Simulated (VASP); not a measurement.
# KCaF3 (P4/mmm) in VASP: notebook

The runs below take KCaF3 through single point, with PBEsol.

Everything below comes from runs of VASP 6.6.1. Logs are shortened: lines on timing, memory, paths and dates and some standing lists are left out, and cuts for length are marked.

## Step 1: The cell of the first run

Symmetry: P4/mmm, No. 123, tetragonal system. Conventional cell: a = 4.549 Å, b = 4.549 Å, c = 4.616 Å, α = 90.00°, β = 90.00°, γ = 90.00°. Within 4.2 Å of K (site symmetry 4/mmm) lie 12 F at 3.22 to 3.24 Å and 8 Ca at 3.96 Å. Within 3.0 Å of Ca (site symmetry 4/mmm) lie 6 F at 2.27 to 2.31 Å. Within 3.0 Å of F (site symmetry mmm) lie 2 Ca at 2.27 Å. Within 3.3 Å of F (site symmetry 4/mmm) lie 2 Ca at 2.31 Å and 4 K at 3.22 Å and 8 F at 3.24 Å.

## Step 2: Single point, PBEsol (strain +0.015 along x and y, +0.030 along z)

Input file INCAR:

```
PREC = Accurate
ENCUT = 520
EDIFF = 1E-6
ISMEAR = 0
SIGMA = 0.05
LREAL = F
LASPH = T
NELM = 60
ALGO = Normal
ISIF = 2
LWAVE = F
LCHARG = F
GGA = PS
NBANDS = 28
```

Input file KPOINTS:

```
Automatic mesh
0
Gamma
  6 6 6
```

Input file POSCAR:

```
KCaF3
1.0
    4.5489518900      0.0000000000      0.0000000000
    0.0000000000      4.5489518900      0.0000000000
    0.0000000000      0.0000000000      4.6161777800
K Ca F
1 1 3
Direct
    0.5000000000      0.5000000000      0.5000000000
    0.0000000000      0.0000000000      0.0000000000
    0.0000000000      0.5000000000      0.0000000000
    0.0000000000      0.0000000000      0.5000000000
    0.5000000000      0.0000000000      0.0000000000
```

Potentials or basis: VASP PAW PBE potentials, release 64 (K_sv, Ca_sv, F).

Launch:

```bash
$ cat potpaw_PBE.64/K_sv/POTCAR potpaw_PBE.64/Ca_sv/POTCAR potpaw_PBE.64/F/POTCAR > POTCAR
$ mpirun -np 1 vasp_std > vasp.out
```

OUTCAR:

```text
PREC = Accurate
   ENCUT = 520
   EDIFF = 1E-6
   ISMEAR = 0
   LREAL = F
   LASPH = T
   NELM = 60
   ISIF = 2
   GGA = PS

 ion  position               nearest neighbor table
   1  0.500  0.500  0.500-
   2  0.000  0.000  0.000-   3 2.27   5 2.27   3 2.27   5 2.27   4 2.31   4 2.31
   3  0.000  0.500  0.000-   2 2.27   2 2.27
   4  0.000  0.000  0.500-   2 2.31   2 2.31
   5  0.500  0.000  0.000-   2 2.27   2 2.27

  LATTYP: Found a simple tetragonal cell.
 ALAT       =     4.5489518900
 C/A-ratio  =     1.0147783251

  Lattice vectors:

 A1 = (   4.5489518900,   0.0000000000,   0.0000000000)
 A2 = (   0.0000000000,   4.5489518900,   0.0000000000)
 A3 = (   0.0000000000,   0.0000000000,   4.6161777800)

Analysis of symmetry for initial positions (statically):
=====================================================================
 Subroutine PRICEL returns:
 Original cell was already a primitive cell.

 Routine SETGRP: Setting up the symmetry group for a
 simple tetragonal supercell.

 Subroutine GETGRP returns: Found 16 space group operations
 (whereof 16 operations were pure point group operations)
 out of a pool of 16 trial point group operations.

The static configuration has the point symmetry D_4h.

Analysis of symmetry for dynamics (positions and initial velocities):
=====================================================================
 Subroutine PRICEL returns:
 Original cell was already a primitive cell.

 Routine SETGRP: Setting up the symmetry group for a
 simple tetragonal supercell.

 Subroutine GETGRP returns: Found 16 space group operations
 (whereof 16 operations were pure point group operations)
 out of a pool of 16 trial point group operations.

The dynamic configuration has the point symmetry D_4h.

 Subroutine INISYM returns: Found 16 space group operations
 (whereof 16 operations are pure point group operations),
 and found     1 'primitive' translations

----------------------------------------------------------------------------------------

                                     Primitive cell

  volume of cell :      95.5224

  direct lattice vectors                    reciprocal lattice vectors
     4.548951890  0.000000000  0.000000000     0.219830859  0.000000000  0.000000000
     0.000000000  4.548951890  0.000000000     0.000000000  0.219830859  0.000000000
     0.000000000  0.000000000  4.616177780     0.000000000  0.000000000  0.216629438

  length of vectors
     4.548951890  4.548951890  4.616177780     0.219830859  0.219830859  0.216629438

  position of ions in fractional coordinates (direct lattice)
     0.500000000  0.500000000  0.500000000
     0.000000000  0.000000000  0.000000000
     0.000000000  0.500000000  0.000000000
     0.000000000  0.000000000  0.500000000
     0.500000000  0.000000000  0.000000000

  ion indices of the primitive-cell ions
   primitive index   ion index
                 1           1
                 2           2
                 3           3
                 4           4
                 5           5

----------------------------------------------------------------------------------------

 KPOINTS: Automatic mesh

Automatic generation of k-mesh.
 Grid dimensions read from file:
 generate k-points for:    6    6    6

 Generating k-lattice:

  Cartesian coordinates                     Fractional coordinates (reciprocal lattice)
     0.036638476  0.000000000  0.000000000     0.166666667  0.000000000  0.000000000
     0.000000000  0.036638476  0.000000000     0.000000000  0.166666667  0.000000000
     0.000000000  0.000000000  0.036104906     0.000000000  0.000000000  0.166666667

  Length of vectors
     0.036638476  0.036638476  0.036104906

  Shift w.r.t. Gamma in fractional coordinates (k-lattice)
     0.000000000  0.000000000  0.000000000

 Subroutine IBZKPT returns following result:
 ===========================================

 Found     40 irreducible k-points:

 Following reciprocal coordinates:
            Coordinates               Weight
  0.000000  0.000000  0.000000      1.000000
  0.166667  0.000000  0.000000      4.000000
  0.333333  0.000000  0.000000      4.000000
  0.500000  0.000000  0.000000      2.000000
  0.166667  0.166667  0.000000      4.000000
  0.333333  0.166667  0.000000      8.000000
[... 16 lines left out ...]
  0.333333  0.000000  0.333333      8.000000
  0.500000  0.000000  0.333333      4.000000
 [... further k-points ...]
   k-points           NKPTS =     40   k-points in BZ     NKDIM =     40   number of bands    NBANDS=     28
   number of dos      NEDOS =    301   number of ions     NIONS =      5
   total plane-waves  NPLWV =  46656
   dimension x,y,z NGX =    36 NGY =   36 NGZ =   36
   dimension x,y,z NGXF=    72 NGYF=   72 NGZF=   72
   ions per type =               1   1   3
   NGX,Y,Z   is equivalent  to a cutoff of  13.16, 13.16, 12.96 a.u.
   NGXF,Y,Z  is equivalent  to a cutoff of  26.31, 26.31, 25.93 a.u.
 SYSTEM =  unknown system
[... 31 lines left out ...]
  Fermi-wavevector in a.u.,A,eV,Ry     =   1.224785  2.314508 20.410067  1.500098
  Thomas-Fermi vector in A             =   2.359847
   LORBIT       =      0    0 simple, 1 ext, 2 COOP (PROOUT), +10 PAW based schemes
   GGA     = PS    functional components
   LHFCALC =     F    Hartree Fock is set to
   AEXX    =    0.0000 exact exchange contribution
   IVDW    =     0    specifies the selected vdW correction
   LEPSILON=     F    determine dielectric tensor
   LRPA    =     F    only Hartree local field effects (RPA)
 non-spin polarized calculation
 Gauss-broadening in eV      SIGMA  =   0.05
  energy-cutoff  :      520.00
  volume of cell :       95.52
 maximum number of plane-waves:      2586
 NGX is ok and might be reduce to    36
   NGX = 17   NGY = 17   NGZ = 17

 number of electron      40.0000037 magnetization

 Free energy of the ion-electron system (eV)
  ---------------------------------------------------
  ext. energy  EPLUGINS =         0.00000000
  ---------------------------------------------------
  free energy    TOTEN  =       -26.15299861 eV

  energy without entropy =      -26.15299861  energy(sigma->0) =      -26.15299861

 E-fermi :  -2.5756     XC(G=0):  -8.3479

 val. band max:       -2.8530494591   @ k =   0.5000   0.5000   0.5000
 cond. band min:       2.9239997240   @ k =   0.0000   0.0000   0.0000
 fundamental gap:      5.7770491832
 Fermi energy:        -2.5756362626

 k-point     1 :       0.0000    0.0000    0.0000
  band No.  band energies     occupation
      1     -38.5130      2.00000
      2     -29.5675      2.00000
      3     -21.8810      2.00000
      4     -21.7874      2.00000
      5     -21.7293      2.00000
      6     -19.7058      2.00000
[... 20 lines left out ...]
     27       7.8072      0.00000
     28       7.8475      0.00000

 k-point     2 :       0.1667    0.0000    0.0000
  band No.  band energies     occupation
      1     -38.5121      2.00000
      2     -29.5668      2.00000
      3     -21.9714      2.00000
      4     -21.8282      2.00000
      5     -21.7334      2.00000
      6     -19.7049      2.00000
[... 20 lines left out ...]
     27       7.7691      0.00000
     28       8.0840      0.00000

 k-point     3 :       0.3333    0.0000    0.0000
  band No.  band energies     occupation
      1     -38.5102      2.00000
      2     -29.5655      2.00000
      3     -22.1808      2.00000
      4     -21.8405      2.00000
      5     -21.7340      2.00000
      6     -19.7030      2.00000
[... 20 lines left out ...]
     27       7.6163      0.00000
     28       8.3813      0.00000

 k-point     4 :       0.5000    0.0000    0.0000
  band No.  band energies     occupation
      1     -38.5093      2.00000
      2     -29.5649      2.00000
      3     -22.2741      2.00000
      4     -21.8427      2.00000
      5     -21.7340      2.00000
      6     -19.7021      2.00000
[... 578 lines left out ...]
     27       7.7508      0.00000
     28       8.1562      0.00000

 k-point    23 :       0.3333    0.0000    0.3333
  band No.  band energies     occupation
      1     -38.5080      2.00000
      2     -29.5640      2.00000
      3     -22.1813      2.00000
      4     -22.0631      2.00000
      5     -21.8221      2.00000
      6     -19.7009      2.00000
[... 20 lines left out ...]
     27       7.6868      0.00000
     28       8.2026      0.00000

 k-point    24 :       0.5000    0.0000    0.3333
  band No.  band energies     occupation
      1     -38.5070      2.00000
      2     -29.5634      2.00000
      3     -22.2745      2.00000
      4     -22.0639      2.00000
      5     -21.8223      2.00000
      6     -19.7000      2.00000
[... 20 lines left out ...]
     27       7.6283      0.00000
     28       8.2366      0.00000

 [... further k-points ...]

------------------------ aborting loop because EDIFF is reached ----------------------------------------

  FORCE on cell =-STRESS in cart. coord.  units (eV):
  Direction    XX          YY          ZZ          XY          YZ          ZX
  --------------------------------------------------------------------------------------
  -------------------------------------------------------------------------------------
  Total       -2.4540260     -2.4540260     -2.9854462      0.0000000      0.0000000      0.0000000
  in kB      -41.1608676    -41.1608676    -50.0742682      0.0000000      0.0000000      0.0000000
  external PRESSURE =     -44.1320011 kB  Pullay stress =       0.0000000 kB

 VOLUME and BASIS-vectors are now :
 -----------------------------------------------------------------------------
  energy-cutoff  :      520.00
  volume of cell :       95.52
      direct lattice vectors                 reciprocal lattice vectors
     4.548951890  0.000000000  0.000000000     0.219830859  0.000000000  0.000000000
     0.000000000  4.548951890  0.000000000     0.000000000  0.219830859  0.000000000
     0.000000000  0.000000000  4.616177780     0.000000000  0.000000000  0.216629438

 POSITION                                       TOTAL-FORCE (eV/Angst)
 -----------------------------------------------------------------------------------
      2.27448      2.27448      2.30809         0.000000      0.000000      0.000000
      0.00000      0.00000      0.00000         0.000000      0.000000      0.000000
      0.00000      2.27448      0.00000         0.000000      0.000000      0.000000
      0.00000      0.00000      2.30809         0.000000      0.000000      0.000000
      2.27448      0.00000      0.00000         0.000000      0.000000      0.000000
 -----------------------------------------------------------------------------------
    total drift:                                0.000000      0.000000     -0.000000

  FREE ENERGIE OF THE ION-ELECTRON SYSTEM (eV)
  ---------------------------------------------------
  free  energy   TOTEN  =       -26.1529986081 eV

  energy  without entropy=      -26.1529986081  energy(sigma->0) =      -26.15299861
```

Run time: 2.1 min. Hardware: 1 thread of AMD EPYC 7R13 (Zen 3), shared host; peak memory 0.23 GiB.

Results:

| Property | Result |
| --- | --- |
| Free energy | -26.1530 eV |
| Pressure | -4.4 GPa |
| Band gap on the k mesh | 5.78 eV (least direct gap 5.97 eV) |

Caveat: the cell differs from its parent crystal (strain +0.015 along x and y, +0.030 along z); the PAW data sets were made with another functional, which shifts forces and pressure a little.

## Step 3: Single point, PBEsol (strain +0.030 along x and y, +0.015 along z)

Input file INCAR:

```
  PREC = Accurate
  ENCUT = 520
  EDIFF = 1E-7
  ISMEAR = 0
  SIGMA = 0.05
  LREAL = F
  LASPH = T
  NELM = 80
  ALGO = Normal
  ISIF = 2
  LWAVE = F
  LCHARG = F
  GGA = PS
  NBANDS = 28
```

KPOINTS is that of step 2.

Edit POSCAR of step 2 so:

```diff
@@ -2,5 +2,5 @@
 1.0
-    4.5489518900      0.0000000000      0.0000000000
-    0.0000000000      4.5489518900      0.0000000000
-    0.0000000000      0.0000000000      4.6161777800
+    4.6161777800      0.0000000000      0.0000000000
+    0.0000000000      4.6161777800      0.0000000000
+    0.0000000000      0.0000000000      4.5489518900
 K Ca F
```

Potentials or basis: VASP PAW PBE potentials, release 64 (K_sv, Ca_sv, F).

Launch:

```bash
$ cat potpaw_PBE.64/K_sv/POTCAR potpaw_PBE.64/Ca_sv/POTCAR potpaw_PBE.64/F/POTCAR > POTCAR
$ mpirun -np 1 vasp_std > vasp.out
```

Run time: 3 min. Hardware: 1 thread of AMD EPYC 7R13 (Zen 3), shared host; peak memory 0.23 GiB.

Results (log left out):

| Quantity | Value |
| --- | --- |
| Free energy | -26.1142 eV |
| Pressure | -4.8 GPa |
| Band gap on the k mesh | 5.72 eV (least direct gap 5.92 eV) |

Stress tensor (GPa, compression positive):
```
-5.14  0.00  0.00
 0.00 -5.14  0.00
 0.00  0.00 -4.26
```

Levels at points of the mesh, in eV from the valence-band top:
| k point | band 17 | band 18 | band 19 | band 20 | band 21 | band 22 | band 23 | band 24 |
| --- | --- | --- | --- | --- | --- | --- | --- | --- |
| (0.00, 0.00, 0.00) | -0.32 | -0.20 | -0.20 | -0.20 | 5.72 | 8.51 | 8.56 | 8.56 |
| (0.50, 0.00, 0.00) | -0.53 | -0.45 | -0.27 | -0.26 | 7.74 | 8.22 | 8.85 | 9.16 |
| (0.50, 0.50, 0.00) | -0.57 | -0.56 | -0.56 | -0.01 | 8.63 | 9.04 | 9.04 | 9.06 |
| (0.00, 0.00, 0.50) | -0.61 | -0.43 | -0.25 | -0.25 | 7.80 | 8.22 | 8.83 | 9.22 |
| (0.50, 0.00, 0.50) | -0.55 | -0.50 | -0.50 | -0.02 | 8.69 | 9.00 | 9.00 | 9.05 |
| (0.50, 0.50, 0.50) | -1.11 | -0.01 | -0.01 | 0.00 | 9.37 | 9.38 | 9.38 | 9.45 |

Caveat: the cell differs from its parent crystal (strain +0.030 along x and y, +0.015 along z); the PAW data sets were made with another functional, which shifts forces and pressure a little. A k mesh can miss the band edges.

## Step 4: Single point, PBEsol (strain -0.015 along x and y, +0.015 along z)

Input file INCAR:

```
PREC     = Accurate       # precision mode
ENCUT    = 520            # plane-wave cutoff, eV
EDIFF    = 1E-6           # SCF threshold, eV
ISMEAR   = 0              # smearing method
SIGMA    = 0.05           # smearing width, eV
LREAL    = False          # projectors in reciprocal space
LASPH    = True           # aspherical terms in the spheres
NELM     = 60             # most SCF steps
ALGO     = Normal         # electronic algorithm
ISIF     = 2              # what is computed and relaxed
LWAVE    = False          # write WAVECAR
LCHARG   = True           # write CHGCAR
GGA      = PS             # functional
LELF     = True           # ELF
LVHAR    = True         
NBANDS   = 28             # bands
```

Input file KPOINTS:

```
regular mesh
0
Gamma
  6 6 6
```

Edit POSCAR of step 3 so:

```diff
@@ -2,4 +2,4 @@
 1.0
-    4.6161777800      0.0000000000      0.0000000000
-    0.0000000000      4.6161777800      0.0000000000
+    4.4145001100      0.0000000000      0.0000000000
+    0.0000000000      4.4145001100      0.0000000000
     0.0000000000      0.0000000000      4.5489518900
```

Launch:

```bash
$ cat potpaw_PBE.64/K_sv/POTCAR potpaw_PBE.64/Ca_sv/POTCAR potpaw_PBE.64/F/POTCAR > POTCAR
$ mpirun -np 1 vasp_std > vasp.out
```

Wall time 1.9 min (1 thread of Intel Xeon Platinum 8375C at 2.90GHz (Ice Lake), shared host); peak memory 0.26 GiB.

The run converged. Its results:

```yaml
Free_energy: -26.2633 eV
Pressure: -1.4 GPa
Band_gap_on_the_k_mesh: 6.08 eV (least direct gap 6.24 eV)
```

Stress tensor (GPa, compression positive):
```
-0.60  0.00  0.00
 0.00 -0.60  0.00
 0.00  0.00 -3.13
```

Levels at points of the mesh, in eV from the valence-band top:
```tsv
k point	band 18	band 19	band 20	band 21	band 22	band 23
(0.00, 0.00, 0.00)	-0.17	-0.16	-0.16	6.08	8.83	8.83
(0.50, 0.00, 0.00)	-0.50	-0.24	-0.22	8.22	8.77	9.23
(0.50, 0.50, 0.00)	-0.51	-0.46	-0.02	9.26	9.39	9.44
(0.00, 0.00, 0.50)	-0.54	-0.24	-0.24	8.11	8.79	9.26
(0.50, 0.00, 0.50)	-0.61	-0.46	-0.01	9.13	9.43	9.50
(0.50, 0.50, 0.50)	-0.01	0.00	0.00	9.68	9.68	9.72
```

Caveat: the cell differs from its parent crystal (strain -0.015 along x and y, +0.015 along z); the PAW data sets were made with another functional, which shifts forces and pressure a little. A k mesh can miss the band edges.

## Step 5: Single point, PBEsol (strain -0.015 along x and y, +0.030 along z)

Input file INCAR:

```
ALGO = Normal ; EDIFF = 1E-6
ENCUT = 520 ; GGA = PS
ISIF = 2 ; ISMEAR = 0
LASPH = T ; LCHARG = T
LELF = T ; LREAL = F
LVHAR = T ; LWAVE = F
NBANDS = 28 ; NELM = 80
PREC = Accurate ; SIGMA = 0.05
```

Input file KPOINTS:

```
k-points
0
Gamma
  6 6 6
```

Edit POSCAR of step 4 so:

```diff
@@ -4,3 +4,3 @@
     0.0000000000      4.4145001100      0.0000000000
-    0.0000000000      0.0000000000      4.5489518900
+    0.0000000000      0.0000000000      4.6161777800
 K Ca F
```

Launch:

```bash
$ cat potpaw_PBE.64/K_sv/POTCAR potpaw_PBE.64/Ca_sv/POTCAR potpaw_PBE.64/F/POTCAR > POTCAR
$ mpirun -np 1 vasp_std > vasp.out
```

Wall time 1.9 min (1 thread of Intel Xeon Platinum 8375C at 2.90GHz (Ice Lake), shared host); peak memory 0.26 GiB.

Results (log left out):

* Free energy: -26.2349 eV
* Pressure: -2.0 GPa
* Band gap on the k mesh: 6.01 eV (least direct gap 6.18 eV)

Stress tensor (GPa, compression positive):
```
-0.88  0.00  0.00
 0.00 -0.88  0.00
 0.00  0.00 -4.31
```

Levels at points of the mesh, in eV from the valence-band top:
| k point | band 18 | band 19 | band 20 | band 21 | band 22 | band 23 |
| --- | --- | --- | --- | --- | --- | --- |
| (0.00, 0.00, 0.00) | -0.18 | -0.16 | -0.16 | 6.01 | 8.76 | 8.76 |
| (0.50, 0.00, 0.00) | -0.48 | -0.25 | -0.22 | 8.17 | 8.66 | 9.16 |
| (0.50, 0.50, 0.00) | -0.46 | -0.46 | -0.02 | 9.22 | 9.27 | 9.36 |
| (0.00, 0.00, 0.50) | -0.48 | -0.26 | -0.26 | 8.00 | 8.70 | 9.21 |
| (0.50, 0.00, 0.50) | -0.55 | -0.49 | -0.02 | 9.03 | 9.34 | 9.43 |
| (0.50, 0.50, 0.50) | -0.01 | 0.00 | 0.00 | 9.61 | 9.61 | 9.68 |

Caveat: the cell differs from its parent crystal (strain -0.015 along x and y, +0.030 along z); the stress differs between the axes, so the cell is off its rest shape; the PAW data sets were made with another functional, which shifts forces and pressure a little.

## Step 6: Overview

| cell | gap on the mesh (eV) | pressure (GPa) |
| --- | --- | --- |
| a = 4.549, b = 4.549, c = 4.616 Å, 5 atoms | 5.78 | -4.4 |
| a = 4.616, b = 4.616, c = 4.549 Å, 5 atoms | 5.72 | -4.8 |
| a = 4.415, b = 4.415, c = 4.549 Å, 5 atoms | 6.08 | -1.4 |
| a = 4.415, b = 4.415, c = 4.616 Å, 5 atoms | 6.01 | -2.0 |

Alike in all rows: task single point; level PBEsol; potentials or basis VASP PAW PBE potentials, release 64 (K_sv, Ca_sv, F); no spin polarisation; k mesh 6 × 6 × 6; cutoff (eV) 520; smearing gaussian 0.05 eV.

Caveats: the PAW data sets were made with another functional, which shifts forces and pressure a little; the stress differs between the axes, so the cell is off its rest shape (at least some runs).

Total energies depend on the potentials used, so only differences within one code and one set of settings carry meaning.
